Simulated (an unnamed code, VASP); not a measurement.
# ZrSe2: VASP beside the unnamed code

One calculation is typed for both programs; each brings its own data sets and cutoff. How far apart do they land? The cell is taken from a series of VASP runs on this material, whose earlier steps may have relaxed, scaled or displaced it; both programs get it as it stands.

Main program and level: unnamed code; plane waves, with VASP 6.6.1 beside it; band structure at HSE06.

### Step 1. The structure

Symmetry: P-3m1, No. 164, trigonal system. Conventional cell: a = 3.765 Å, b = 3.765 Å, c = 6.143 Å, α = 90.00°, β = 90.00°, γ = 120.00°. Nearest to Zr lie 6 Se at 2.70 Å. Se has 3 Zr at 2.70 Å nearest. Farther neighbours and most contacts between anions are not listed.

### Step 2. VASP: band structure, HSE06

Levels along a path test the potential and the projectors away from the mesh points.

Lines of VASP's logs that name or quote its potential files are left out.

The run reads the wave functions of an earlier VASP run, which isn't shown here.

Contents of INCAR:

```
SYSTEM = ZrSe2
PREC = Accurate
ENCUT = 400
EDIFF = 1E-06
NELM = 100
ISMEAR = 0
SIGMA = 0.05
LREAL = .FALSE.
ALGO = Normal
LHFCALC = .TRUE.
AEXX = 0.25
GGA = PE
HFSCREEN = 0.2
LASPH = .TRUE.
NBANDS = 18
PRECFOCK = Fast
LORBIT = 11
LWAVE = .FALSE.
LCHARG = .FALSE.
KPAR = 2
```

Contents of POSCAR:

```
ZrSe2
1.0
    3.7651855596      0.0000000000      0.0000000000
   -1.8825927798      3.2607463446      0.0000000000
    0.0000000000      0.0000000000      6.1426779831
Zr Se
1 2
Direct
    0.0000000000      0.0000000000      0.0000000000
    0.3333333333      0.6666666667      0.2594874620
    0.6666666667      0.3333333333      0.7405125380
```

Contents of KPOINTS:

```
Automatic mesh
0
Gamma
4 4 3
0 0 0
```

Contents of KPOINTS_OPT:

```
Line mode
6
Line-mode
Reciprocal
  0.00000000   0.00000000   0.00000000 GAMMA
  0.50000000   0.00000000   0.00000000 M

  0.50000000   0.00000000   0.00000000 M
  0.33333333   0.33333333   0.00000000 K

  0.33333333   0.33333333   0.00000000 K
  0.00000000   0.00000000   0.00000000 GAMMA

  0.00000000   0.00000000   0.00000000 GAMMA
  0.00000000   0.00000000   0.50000000 A

  0.00000000   0.00000000   0.50000000 A
  0.50000000   0.00000000   0.50000000 L

  0.50000000   0.00000000   0.50000000 L
  0.33333333   0.33333333   0.50000000 H

  0.33333333   0.33333333   0.50000000 H
  0.00000000   0.00000000   0.50000000 A

  0.50000000   0.00000000   0.50000000 L
  0.50000000   0.00000000   0.00000000 M

  0.33333333   0.33333333   0.00000000 K
  0.33333333   0.33333333   0.50000000 H
```

PAW data sets: Zr_sv and Se (PBE family, release 64).

Command:

```sh
> mpirun -np 2 vasp_std
```

Numbers of over 12 decimals in the logs are rounded to 6 here.

Log:

```text
[banner, memory and clock lines left out]
running    2 mpi-ranks, on    1 nodes
 distrk:  each k-point on    1 cores,    2 groups
 distr:  one band on    1 cores,    1 groups

 POSCAR found type information on POSCAR ZrSe
 POSCAR found :  2 types and       3 ions
 LDA part: xc-table for (Slater+PW92), standard interpolation
 found WAVECAR, reading the header
 POSCAR, INCAR and KPOINTS ok, starting setup
 FFT: planning ... GRIDC
 FFT: planning ... GRID_SOFT
 FFT: planning ... GRID
 reading WAVECAR
 the WAVECAR file was read successfully
 initial charge from wavefunction
 entering main loop
       N       E                     dE             d eps       ncg     rms          rms(c)
DAV:   1    -0.233441551513E+02   -0.23344E+02   -0.14292E+00   330   0.621E+00    0.278E+00
DAV:   2    -0.232998404159E+02    0.44315E-01   -0.11998E-01   330   0.252E+00    0.173E+00
DAV:   3    -0.233019439191E+02   -0.21035E-02   -0.49924E-02   386   0.112E+00    0.112E+00
DAV:   4    -0.233017586679E+02    0.18525E-03   -0.36178E-03   414   0.416E-01    0.645E-01
DAV:   5    -0.233012302877E+02    0.52838E-03   -0.22120E-03   358   0.256E-01    0.338E-01
DAV:   6    -0.233012738176E+02   -0.43530E-04   -0.33850E-04   376   0.987E-02    0.172E-01
DAV:   7    -0.233012395970E+02    0.34221E-04   -0.50044E-05   374   0.436E-02    0.989E-02
DAV:   8    -0.233012380995E+02    0.14975E-05   -0.17841E-05   400   0.252E-02    0.533E-02
DAV:   9    -0.233012373102E+02    0.78933E-06   -0.23741E-06   318   0.128E-02
   1 F= -.23301237E+02 E0= -.23301237E+02  d E =-.982253E-26
 Start KPOINTS_OPT (optional k-point list driver)
k-point batch [1-9\54]
       N       E                     dE             ncg
DAV:   1    -0.788991779421E+03   -0.53583E+04      324
DAV:   2    -0.232798231258E+04   -0.15390E+04      432
DAV:   3    -0.245205828120E+04   -0.12408E+03      512
DAV:   4    -0.245588146631E+04   -0.38232E+01      420
DAV:   5    -0.245601712221E+04   -0.13566E+00      500
DAV:   6    -0.245602200660E+04   -0.48844E-02      482
DAV:   7    -0.245602208921E+04   -0.82611E-04      514
DAV:   8    -0.245602209154E+04   -0.23297E-05      366
DAV:   9    -0.245602209162E+04   -0.77763E-07      360
[...]
k-point batch [46-54\54]
       N       E                     dE             ncg
DAV:   1    -0.966721289724E+03   -0.76175E+04      332
DAV:   2    -0.238467417360E+04   -0.14180E+04      390
DAV:   3    -0.249422584469E+04   -0.10955E+03      518
DAV:   4    -0.249807808032E+04   -0.38522E+01      432
DAV:   5    -0.249819135081E+04   -0.11327E+00      482
DAV:   6    -0.249819503678E+04   -0.36860E-02      482
DAV:   7    -0.249819510559E+04   -0.68804E-04      470
DAV:   8    -0.249819510662E+04   -0.10377E-05      356
DAV:   9    -0.249819510667E+04   -0.46042E-07      314
```

OUTCAR, selected parts (step 2):

```text
ion  position               nearest neighbor table
   1  0.000  0.000  0.000-   2 2.70   3 2.70   3 2.70   2 2.70   3 2.70   2 2.70
   2  0.333  0.667  0.259-   1 2.70   1 2.70   1 2.70
   3  0.667  0.333  0.741-   1 2.70   1 2.70   1 2.70

  LATTYP: Found a hexagonal cell.
 ALAT       =     3.7651855596
 C/A-ratio  =     1.6314409704

 Subroutine GETGRP returns: Found 12 space group operations
 (whereof 12 operations were pure point group operations)

The static configuration has the point symmetry D_3d.

 Found      9 irreducible k-points:

   k-points           NKPTS =      9   k-points in BZ     NKDIM =     48   number of bands    NBANDS=     18

   dimension x,y,z NGX =    28 NGY =   28 NGZ =   40
   dimension x,y,z NGXF=    56 NGYF=   56 NGZF=   80

   ENCUT  =  400.0 eV  29.40 Ry    5.42 a.u.   6.14  6.14 10.02*2*pi/ulx,y,z

   NELECT =      24.0000    total number of electrons

 k-points in reciprocal lattice and weights: Automatic mesh
   0.00000000  0.00000000  0.00000000       0.021
   0.25000000  0.00000000  0.00000000       0.125
   0.50000000  0.00000000  0.00000000       0.062
   0.25000000  0.25000000  0.00000000       0.125
   0.00000000  0.00000000  0.33333333       0.042
   0.25000000  0.00000000  0.33333333       0.125
   0.00000000  0.25000000  0.33333333       0.125
   0.50000000  0.00000000  0.33333333       0.125
   0.25000000  0.25000000  0.33333333       0.250

  exchange ACFDT corr.  =         0.00000000  see jH, gK, PRB 81, 115126

 average (electrostatic) potential at core
       1 -75.4361       2 -49.3416       3 -49.3416

 E-fermi :   4.5131

 k-point     1 :       0.0000    0.0000    0.0000
  band No.  band energies     occupation
    ...
      8       1.1601      2.00000
      9       1.1601      2.00000
     10       4.0806      2.00000
     11       4.0806      2.00000
     12       4.1510      2.00000
     13       5.9127      0.00000
     14       5.9127      0.00000
     15       6.3093      0.00000
     16       9.0500      0.00000
     17       9.0500      0.00000
    ...

 k-point     2 :       0.2500    0.0000    0.0000
  band No.  band energies     occupation
    ...
      8       0.5541      2.00000
      9       1.0724      2.00000
     10       1.3783      2.00000
     11       2.9175      2.00000
     12       3.2960      2.00000
     13       5.5765      0.00000
     14       7.0541      0.00000
     15       7.1765      0.00000
     16       9.1958      0.00000
     17       9.3028      0.00000
    ...

 k-point     3 :       0.5000    0.0000    0.0000
  band No.  band energies     occupation
    ...
      8       0.7360      2.00000
      9       1.0769      2.00000
     10       1.3464      2.00000
     11       1.5510      2.00000
     12       2.5462      2.00000
     13       5.1840      0.00000
     14       7.6164      0.00000
     15       8.0515      0.00000
     16       9.7246      0.00000
     17      10.0323      0.00000
    ...

  energy-cutoff  :      400.00
  volume of cell :       75.42
      direct lattice vectors                 reciprocal lattice vectors
     3.765185560  0.000000000  0.000000000     0.265591160  0.153339128  0.000000000
    -1.882592780  3.260746345  0.000000000     0.000000000  0.306678255  0.000000000
     0.000000000  0.000000000  6.142677983     0.000000000  0.000000000  0.162795446

 POSITION                                       TOTAL-FORCE (eV/Angst)
 -----------------------------------------------------------------------------------
      0.00000      0.00000      0.00000         0.000000      0.000000      0.000000
     -0.00000      2.17383      1.59395         0.000000      0.000000     -0.367165
      1.88259      1.08692      4.54873        -0.000000      0.000000      0.367165
 -----------------------------------------------------------------------------------
    total drift:                               -0.000000      0.000000     -0.000000

  FREE ENERGIE OF THE ION-ELECTRON SYSTEM (eV)
  ---------------------------------------------------
  free  energy   TOTEN  =       -23.3012373102 eV

  energy  without entropy=      -23.3012373102  energy(sigma->0) =      -23.30123731

 total charge
# of ion       s       p       d       tot
------------------------------------------
    1        2.165   6.019   1.341   9.525
    2        1.474   2.459   0.028   3.961
    3        1.474   2.459   0.028   3.961
--------------------------------------------------
tot          5.112  10.937   1.398  17.447

[... 3 further parts left out ...]
```

The k-mesh is coarse for exact exchange; levels may shift by about 0.1 eV on a finer one. Spin-orbit coupling is off here; it would split degenerate levels. The PAW data sets were made with PBE, which is usual practice but a small mismatch for other functionals.

(Continued in part 2 of 2.)

[Lines on the potential files, build, host, timing and source positions are cut from VASP's logs without a mark.]

[Logs are printed without paths, hosts, clocks, repeated set-up lines and the standing remarks that a program may print on its own settings, such as how far it seeks lower states.]

[Hosts, paths, dates, database ids (printed as entryN), source tags and the programs' standing remarks are cut or masked in the printed files.]
